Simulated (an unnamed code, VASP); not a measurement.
# B (Boron): VASP beside the unnamed code

Aim: how closely do two programs agree when they are given the same cell, functional and k mesh? The structure shown comes from an earlier run, which isn't shown and may have moved the atoms alone.

Program: the unnamed code. Level of theory: plane waves, with VASP 6.6.1 beside it; PBEsol. Results are calculated unless marked as measured.

### Step 1. Set-up

It takes space group R-3m (No. 166, trigonal). Conventional cell: a = 4.876 Å, b = 4.876 Å, c = 12.499 Å, α = 90.00°, β = 90.00°, γ = 120.00°. Nearest to B lie 6 B at 1.67 to 1.79 Å. B has 5 B at 1.77 to 1.79 Å nearest.

### Step 2. The unnamed code: elastic constants, PBEsol

The unnamed code runs on its default PAW (the set named soft_2) files.

Elastic constants are differences of stresses under small strains, so they test the stress and the mesh.

The input, input.yaml:

```yaml
crystal:
  lattice:
    - [2.4381185685, 1.4076484118, 4.1664216444]
    - [-2.4381185685, 1.4076484118, 4.1664216444]
    - [0.0, -2.8152968237, 4.1664216444]
  atoms:
    - { symbol: B, position: [0.0106155625, 0.6538277362, 0.0106155625] }
    - { symbol: B, position: [0.0106155625, 0.0106155625, 0.6538277362] }
    - { symbol: B, position: [0.6538277362, 0.0106155625, 0.0106155625] }
    - { symbol: B, position: [0.9893844375, 0.3461722638, 0.9893844375] }
    - { symbol: B, position: [0.3461722638, 0.9893844375, 0.9893844375] }
    - { symbol: B, position: [0.9893844375, 0.9893844375, 0.3461722638] }
    - { symbol: B, position: [0.2215932747, 0.6297922371, 0.2215932747] }
    - { symbol: B, position: [0.2215932747, 0.2215932747, 0.6297922371] }
    - { symbol: B, position: [0.6297922371, 0.2215932747, 0.2215932747] }
    - { symbol: B, position: [0.7784067253, 0.3702077629, 0.7784067253] }
    - { symbol: B, position: [0.3702077629, 0.7784067253, 0.7784067253] }
    - { symbol: B, position: [0.7784067253, 0.7784067253, 0.3702077629] }
kpoints:
  mp_grid: { grid: [6, 6, 6] }
hamiltonian:
  xc: pbesol
scf:
  occupations: { method: gaussian, width: 0.02 }
output:
  forces: true
  stress: true
  eigenvalues: true
elastic:
  mode: relaxed_ion
  stencil: two_point
```

The run is started by

```sh
> dft run input.yaml --threads 8 --pin off --max-ram 16384MiB --backend cpu --events-out ev --progress --plain --runs-dir out
```

Numbers of over 12 decimals in the logs are rounded to 6 here.

What it wrote:

```text
Engine: dft, aarch64-unknown-linux-gnu
Pseudopotentials: kind: paw
Pseudopotential: B, paw, valence charge 3, recommended cutoff 420 eV (normal), B.paw
Functional definition: PBEsol
  exchange = pbesol_x
  correlation = pbesol_c
Crystal: 12 atoms, lattice volume = 85.795 Å³
Basis set: ecut = 420 eV, 1693 PW (Γ), exchange–correlation on 72×72×72 points (8 copies of the dense FFT grid, shifted against one another)
Bands: 30, of which v1, the nominal top of the filled ones, is band 18 counted from 1 (17 counted from 0)
Symmetry: 12 space group operations
Space group: R-3m (ITA 166), of the structure as read, at distance tolerance 4.4e-5 Å
k-points: 32 of 216
Non-local potential: B, projectors of the file, l = 0: 2, l = 1: 2, l = 2: 1
PAW form: soft (Blöchl's): semilocal exchange-correlation on the pseudo side does not see the compensation charge
PAW frozen core: B, regenerated for the run's functional, and the local potential with it (the file was generated under x = pbe(κ = 0.804, μ = 0.219515), c = pbe(β = 0.066725))
PAW one-centre angular grid: B, 110 points (default); XC on 64 Gauss nodes
Initial density: superposition of atomic densities (neutral atoms: chi_scale 0, normalization atom), corrected by the library's trained network
Initial wavefunctions: pseudopotential atomic-orbital guess
Functional: x = pbesol(κ = 0.804, μ = 0.123457), c = pbesol(β = 0.046)
SCF iter   1: F=—  HF=-1832.029766 eV  |F-HF|=—  |Δ(HF+E_count)|=         —  Δρ=6.66e-3  dr2=3.27e-2  ethr=1.77e-3  ⟨swp⟩=6.5  Hψ=4818  notcnv=0  defer=46
preconditioner: auto → none  [insulator: Δε(μ)=1.407 eV  Ē_g=12.451 eV  σ=0.020 eV  W_gap=1.00  n_scr=14 (ndim 8)  ℏωp=24.1 eV  f_vac=0.000  D(μ)=0.00/eV (n_scr^D=0)  ε∞_Penn≈4.7]
SCF iter   2: F=—  HF=-1832.019437 eV  |F-HF|=—  |Δ(HF+E_count)|=   1.03e-2  Δρ=2.81e-3  dr2=4.05e-3  ethr=9.08e-5  ⟨swp⟩=2.8  Hψ=1896  notcnv=0  defer=200
SCF iter   3: F=—  HF=-1832.018614 eV  |F-HF|=—  |Δ(HF+E_count)|=   8.23e-4  Δρ=5.33e-4  dr2=3.47e-4  ethr=1.13e-5  ⟨swp⟩=2.3  Hψ=1418  notcnv=0  defer=200
SCF iter   4: F=—  HF=-1832.018548 eV  |F-HF|=—  |Δ(HF+E_count)|=   6.61e-5  Δρ=2.64e-4  dr2=5.94e-5  ethr=9.63e-7  ⟨swp⟩=2.0  Hψ=1282  notcnv=0  defer=200
SCF iter   5: F=—  HF=-1832.018536 eV  |F-HF|=—  |Δ(HF+E_count)|=   1.20e-5  Δρ=8.39e-5  dr2=5.01e-6  ethr=1.65e-7  ⟨swp⟩=2.6  Hψ=1216  notcnv=0  defer=200
SCF iter   6: F=—  HF=-1832.018534 eV  |F-HF|=—  |Δ(HF+E_count)|=   1.80e-6  Δρ=1.59e-5  dr2=1.63e-7  ethr=1.39e-8  ⟨swp⟩=2.6  Hψ=1297  notcnv=0  defer=200
SCF iter   7: F=—  HF=-1832.018536 eV  |F-HF|=—  |Δ(HF+E_count)|=   1.73e-6  Δρ=2.44e-6  dr2=6.13e-9  ethr=4.53e-10  ⟨swp⟩=2.1  Hψ=1210  notcnv=0  defer=200
SCF iter   8: F=—  HF=-1832.018536 eV  |F-HF|=—  |Δ(HF+E_count)|=  7.46e-10  Δρ=4.09e-7  dr2=1.88e-10  ethr=1.70e-11  ⟨swp⟩=2.0  Hψ=1289  notcnv=0  defer=200
SCF iter   9: F=—  HF=-1832.018536 eV  |F-HF|=—  |Δ(HF+E_count)|=  3.00e-11  Δρ=1.06e-7  dr2=8.40e-12  ethr=5.23e-13 (applied; sched 1.00e-12)  ⟨swp⟩=2.0  Hψ=1278  notcnv=0  defer=200
SCF iter  10: F=-1832.018536 eV  HF=-1832.018536 eV  |F-HF|=4.55e-13  |Δ(HF+E_count)|=    0.00e0  Δρ=1.23e-8  dr2=8.38e-14  ethr=1.00e-12  ⟨swp⟩=10.3  Hψ=5575  notcnv=0
SCF 1 converged in 10 iterations: F = -1832.018536 eV  dr2 = 8.38e-14
  greatest PAW one-centre occupation: 0.549 electrons in one spin orbital (limit 2), on the B atom at site 5 (counted from 0), in its partial waves of l = 0
relax step   1: F+E_penalty+E_count = -1832.01853580 eV  Δ(F+E_penalty+E_count) = +0.000e0 eV  max|allowed force component| = 2.968e-4 eV/Å  Δτ_max = 0.0000 Å  (10 SCF iters, accepted)
[...]
relax step   3: F+E_penalty+E_count = -1832.01834470 eV  Δ(F+E_penalty+E_count) = -8.367e-8 eV  max|allowed force component| = 7.923e-5 eV/Å  Δτ_max = 0.0001 Å  (6 SCF iters, accepted)
[...]
relax step   4: F+E_penalty+E_count = -1832.01834470 eV  Δ(F+E_penalty+E_count) = -1.146e-9 eV  max|allowed force component| = 1.698e-5 eV/Å  Δτ_max = 0.0000 Å  (5 SCF iters, accepted)
iter 1 solved again at ethr=1.00e-12 eV; its pass at ethr=3.10e-3 eV (dr2=5.07e-13 eV) is discarded
SCF iter   1: F=—  HF=-1832.018347 eV  |F-HF|=—  |Δ(HF+E_count)|=         —  Δρ=3.14e-8  dr2=4.61e-13  ethr=1.00e-12  ⟨swp⟩=2.6  Hψ=8614  notcnv=0
SCF iter   2: F=—  HF=-1832.018345 eV  |F-HF|=—  |Δ(HF+E_count)|=   2.05e-6  Δρ=1.98e-8  dr2=2.54e-13  ethr=1.28e-15 (applied; sched 1.00e-12)  ⟨swp⟩=3.9  Hψ=5832  notcnv=0  defer=7
SCF iter   3: F=-1832.018345 eV  HF=-1832.018345 eV  |F-HF|=4.55e-13  |Δ(HF+E_count)|=  9.09e-13  Δρ=1.20e-8  dr2=6.21e-14  ethr=1.00e-12  ⟨swp⟩=2.7  Hψ=6636  notcnv=0
SCF 36 converged in 3 iterations: F = -1832.018345 eV  dr2 = 6.21e-14
SCF converged after 9 iterations
Free energy (F): -1832.018536 eV
Harris-Foulkes:  -1832.018536 eV  (|F-HF|=4.55e-13)
Internal energy: -1832.018536 eV  (E = F + TS)
E sigma→0 (E₀):  -1832.018536 eV
Fermi energy:    9.924305 eV
--- Per-component energies (eV) ---
  E_band       = 95.909000
  E_kinetic    = 600.524880
  E_local      = -364.047160  (includes V_loc(G=0)·N_el)
  E_nonlocal   = 136.168383
  E_hartree    = 109.356257
  E_xc         = -388.203231
  E_vxc        = -462.809097  (∫ρ·V_xc dr)
  E_paw        = -905.912876  (= ΣΔE_a)
  E_vpaw       = -32.640482  (= ΣTr[D̂ρ^β])
  E_aug_tail   = -0.000034  (compensation charges beyond the density's cutoff)
  E_ewald      = -1020.081285
  E_core_change = 0.176531  (= ΣΔE_core)
  E_smearing   = -0.000000  (= −TS)
  E_closure    = -0.000000  (closes the sum)
  Σ components = -1832.018536   (vs F -1832.018536, Δ=0.00e0)
--- Forces (eV/Å), atoms counted from 1 ---
  atom   1  B      0.00000351    -0.00000202    -0.00000193
  atom   2  B      0.00000000     0.00000405    -0.00000193
  atom   3  B     -0.00000351    -0.00000202    -0.00000193
  atom   4  B     -0.00000351     0.00000202     0.00000193
  atom   5  B      0.00000351     0.00000202     0.00000193
  atom   6  B      0.00000000    -0.00000405     0.00000193
  atom   7  B      0.00000375    -0.00000216    -0.00000175
  atom   8  B      0.00000000     0.00000433    -0.00000175
  atom   9  B     -0.00000375    -0.00000216    -0.00000175
  atom  10  B     -0.00000375     0.00000216     0.00000175
  atom  11  B      0.00000375     0.00000216     0.00000175
  atom  12  B      0.00000000    -0.00000433     0.00000175
  max |Σ_I F_I| component: 2.54e-17 eV/Å
--- Stress (GPa, compression-positive) ---
       -0.000319       0.000000       0.000000
        0.000000      -0.000319      -0.000000
        0.000000      -0.000000       0.002241
  P = ⅓ Tr σ = 0.0005 GPa (0.005 kbar)
--- Band table (eV; the first three rows and the last of 32) ---
  k-point 0: bands = [... 14 lower, 7.7761, 8.3950, 8.3950, 8.8912, 10.5940, 13.7934, 13.7934, 13.9437, ... 8 higher]
  k-point 1: bands = [... 14 lower, 7.4885, 7.9020, 7.9888, 8.5507, 10.8537, 12.7119, 13.2216, 14.5260, ... 8 higher]
  k-point 2: bands = [... 14 lower, 6.6880, 6.8222, 7.1501, 8.6244, 11.2479, 12.8363, 13.0906, 13.5854, ... 8 higher]
  k-point 31: bands = [... 14 lower, 6.1520, 7.2964, 7.2964, 9.2546, 11.7683, 11.9874, 11.9874, 14.1923, ... 8 higher]
--- Elastic constants: 3 strain directions × 2 members + reference (group order 12) ---
  dense FFT box of the reference and of every strained cell: 36×36×36
  strains applied: 11, 33, 23; error gains: componentwise 1.00 (the most a stress slope's error grows in a printed constant), spectral 1.41 (1 for all six strains in a standard setting)
  reference relaxed by the batch: 3 steps; max|allowed force component| 2.97e-4 eV/Å at the deck's positions, 4.43e-6 at the last accepted step, 4.33e-6 by the solve of record
  largest displacement 1.4e-5 Å; the constants are those of the deck's cell at these positions:
  atoms:
    - { symbol: B, position: [0.010614, 0.653829, 0.010614] }
    - { symbol: B, position: [0.010614, 0.010614, 0.653829] }
    - { symbol: B, position: [0.653829, 0.010614, 0.010614] }
    - { symbol: B, position: [0.989386, 0.346171, 0.989386] }
    - { symbol: B, position: [0.346171, 0.989386, 0.989386] }
    - { symbol: B, position: [0.989386, 0.989386, 0.346171] }
    - { symbol: B, position: [0.221595, 0.629791, 0.221595] }
    - { symbol: B, position: [0.221595, 0.221595, 0.629791] }
    - { symbol: B, position: [0.629791, 0.221595, 0.221595] }
    - { symbol: B, position: [0.778405, 0.370209, 0.778405] }
    - { symbol: B, position: [0.370209, 0.778405, 0.778405] }
    - { symbol: B, position: [0.778405, 0.778405, 0.370209] }
  C = ∂σ_k/∂η_j (tension-positive GPa; Voigt order 11 22 33 23 13 12):
       471.401    113.080     46.892     25.084      0.000      0.000
       113.080    471.401     46.892    -25.084      0.000      0.000
        46.797     46.797    611.473     -0.000      0.000      0.000
        25.068    -25.068     -0.000    205.990      0.000      0.000
        -0.000      0.000     -0.000     -0.000    205.990     25.068
        -0.000      0.000     -0.000     -0.000     25.084    179.160
  reference stress σ⁰ (GPa):      0.000      0.000     -0.002      0.000     -0.000     -0.000
  C* (energy form; C + prestress term) asymmetry max|C*_kj − C*_jk| = 9.760e-2 GPa — a small one proves nothing (zero by symmetry where the batch's group is 432, −43m or m−3m); a large one is finite-difference/SCF noise where every solve meets its electron count
  moduli (Voigt/Reuss/Hill, GPa): K = 218.65/217.90/218.27   G = 208.06/200.40/204.23   E = 467.03   ν = 0.143
  mechanically stable: yes (min eigenvalue of sym C = 164.14 GPa)
  strain η (Voigt 11):  stress-route row diagonal C_11 = 471.40 GPa, energy-path curvature d²(F+E_count+ΔE)/dδ²/Ω₀ = 471.08 GPa
         δ    σ_11 (GPa)             F (eV)   n_scf  n_hpsi   n_pw
    -2.000e-3      -0.9522       -1832.0180435       3   22106   1693   relax 5 steps, max|allowed force component| 1.54e-5 eV/Å
     2.000e-3       0.9334       -1832.0180619       3   22120   1698   relax 4 steps, max|allowed force component| 2.93e-5 eV/Å
  strain η (Voigt 33):  stress-route row diagonal C_33 = 611.47 GPa, energy-path curvature d²(F+E_count+ΔE)/dδ²/Ω₀ = 611.78 GPa
         δ    σ_33 (GPa)             F (eV)   n_scf  n_hpsi   n_pw
    -2.000e-3      -1.2309       -1832.0178494       3   10163   1694   relax 4 steps, max|allowed force component| 3.60e-5 eV/Å
     2.000e-3       1.2150       -1832.0179214       3   10168   1698   relax 4 steps, max|allowed force component| 4.74e-6 eV/Å
  strain η (Voigt 23):  stress-route row diagonal C_44 = 205.99 GPa, energy-path curvature d²(F+E_count+ΔE)/dδ²/Ω₀ = 206.04 GPa
         δ    σ_23 (GPa)             F (eV)   n_scf  n_hpsi   n_pw
    -2.000e-3      -0.4117       -1832.0183486       3   21935   1694   relax 5 steps, max|allowed force component| 3.12e-5 eV/Å
     2.000e-3       0.4123       -1832.0183447       3   22060   1694   relax 4 steps, max|allowed force component| 1.70e-5 eV/Å
```

Run time: 37 s. Hardware: 8 threads of Arm Neoverse V2, shared host; peak memory 0.58 GiB.

In the SCF lines HF is the Harris–Foulkes energy and dr2 the Hartree energy of the density residual, in eV; the loop may stop once dr2 is under the threshold and the program's other checks hold. Hψ counts applications of the Hamiltonian.

[end of part 1 of 2]

[Lines on the potential files, build, host, timing and source positions are cut from VASP's logs without a mark.]

[Logs are printed without paths, hosts, clocks, repeated set-up lines and the standing remarks that a program may print on its own settings, such as how far it seeks lower states.]

[Hosts, paths, dates, database ids (printed as entryN), source tags and the programs' standing remarks are cut or masked in the printed files.]

[VASP runs that did not converge can be left out without a line of their own.]
